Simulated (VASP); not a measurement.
Write the native input for VASP 6.6.1 that does the following.

```
Task                   : single point
Functional             : PBE
Potentials or basis    : VASP PAW PBE potentials, release 64 (Zr_sv, P)
Cutoff                 : 520 eV
k mesh                 : 2 × 2 × 2
Occupations            : fermi-dirac, width 0.1 eV
Spin                   : no spin polarisation
Dipole correction      : no
Further INCAR settings : LREAL = Auto; ALGO = Fast; EDIFF = 1e-06; NBANDS = 99
```

The structure of Zr7P16 (a cell with a defect) lies in POSCAR:

```
Zr7P16
1.0
    6.5338370000      0.0000000000      0.0000000000
    0.0000000000      7.0649820000      0.0000000000
    0.0000000000      0.0000000000      8.7958210000
Zr P
7 16
Direct
    0.2726352065      0.1223240201      0.1680069433
    0.2263253583      0.3779849687      0.6609033995
    0.7198041518      0.3783086779      0.8413606871
    0.2879612699      0.6206665495      0.1520169635
    0.2192659535      0.8806837724      0.6623999056
    0.7751223362      0.6198600364      0.3418793993
    0.7166449056      0.8800803739      0.8356815128
    0.8900927587      0.1399806822      0.6471641476
    0.6077589631      0.3642667455      0.1477287908
    0.3962976120      0.1310282178      0.8589438098
    0.1133447314      0.3844200877      0.3536264551
    0.8658099368      0.1267751284      0.0618279976
    0.6407097392      0.3406472939      0.5358343468
    0.4076671946      0.1241926731      0.4581236931
    0.1072360697      0.3705557919      0.9603687933
    0.9033045973      0.6277421514      0.6465906935
    0.6098995123      0.8783032993      0.1453774469
    0.3994127800      0.6297834871      0.8491786042
    0.1191899951      0.8527567374      0.3582675227
    0.8834756667      0.6301704661      0.0436111649
    0.6068276573      0.8784904194      0.5357672695
    0.3681879422      0.6331693414      0.4527400001
    0.1046561155      0.8748599784      0.9604854396
```

The input as run:

INCAR

```
SYSTEM = Zr7P16
PREC = Accurate
ENCUT = 520
EDIFF = 1E-6
ISMEAR = -1
SIGMA = 0.1
LREAL = Auto
LASPH = .TRUE.
NELM = 60
ALGO = Fast
ISIF = 2
LWAVE = .FALSE.
LCHARG = .FALSE.
GGA = PE
NBANDS = 99
```

KPOINTS

```
regular mesh
0
G
  2 2 2
  0 0 0
```

Potentials or basis: VASP PAW PBE potentials, release 64 (Zr_sv, P).

Run with:

```bash
$ cat potpaw_PBE.64/Zr_sv/POTCAR potpaw_PBE.64/P/POTCAR > POTCAR
$ mpirun -np 1 vasp_std > vasp.out
```

It gave:

The pressure is -2.9 GPa. The largest force is 0.045 eV/Å. The band gap on the k mesh is none (metal or under the smearing width).

Caveat: the k mesh is coarse (spacing up to 0.48 Å⁻¹), so the values aren't converged.

It took 9.1 min on 1 thread of AMD EPYC 9R45 96-Core Processor (Zen 5), with other jobs on the host, peak memory 0.52 GiB.
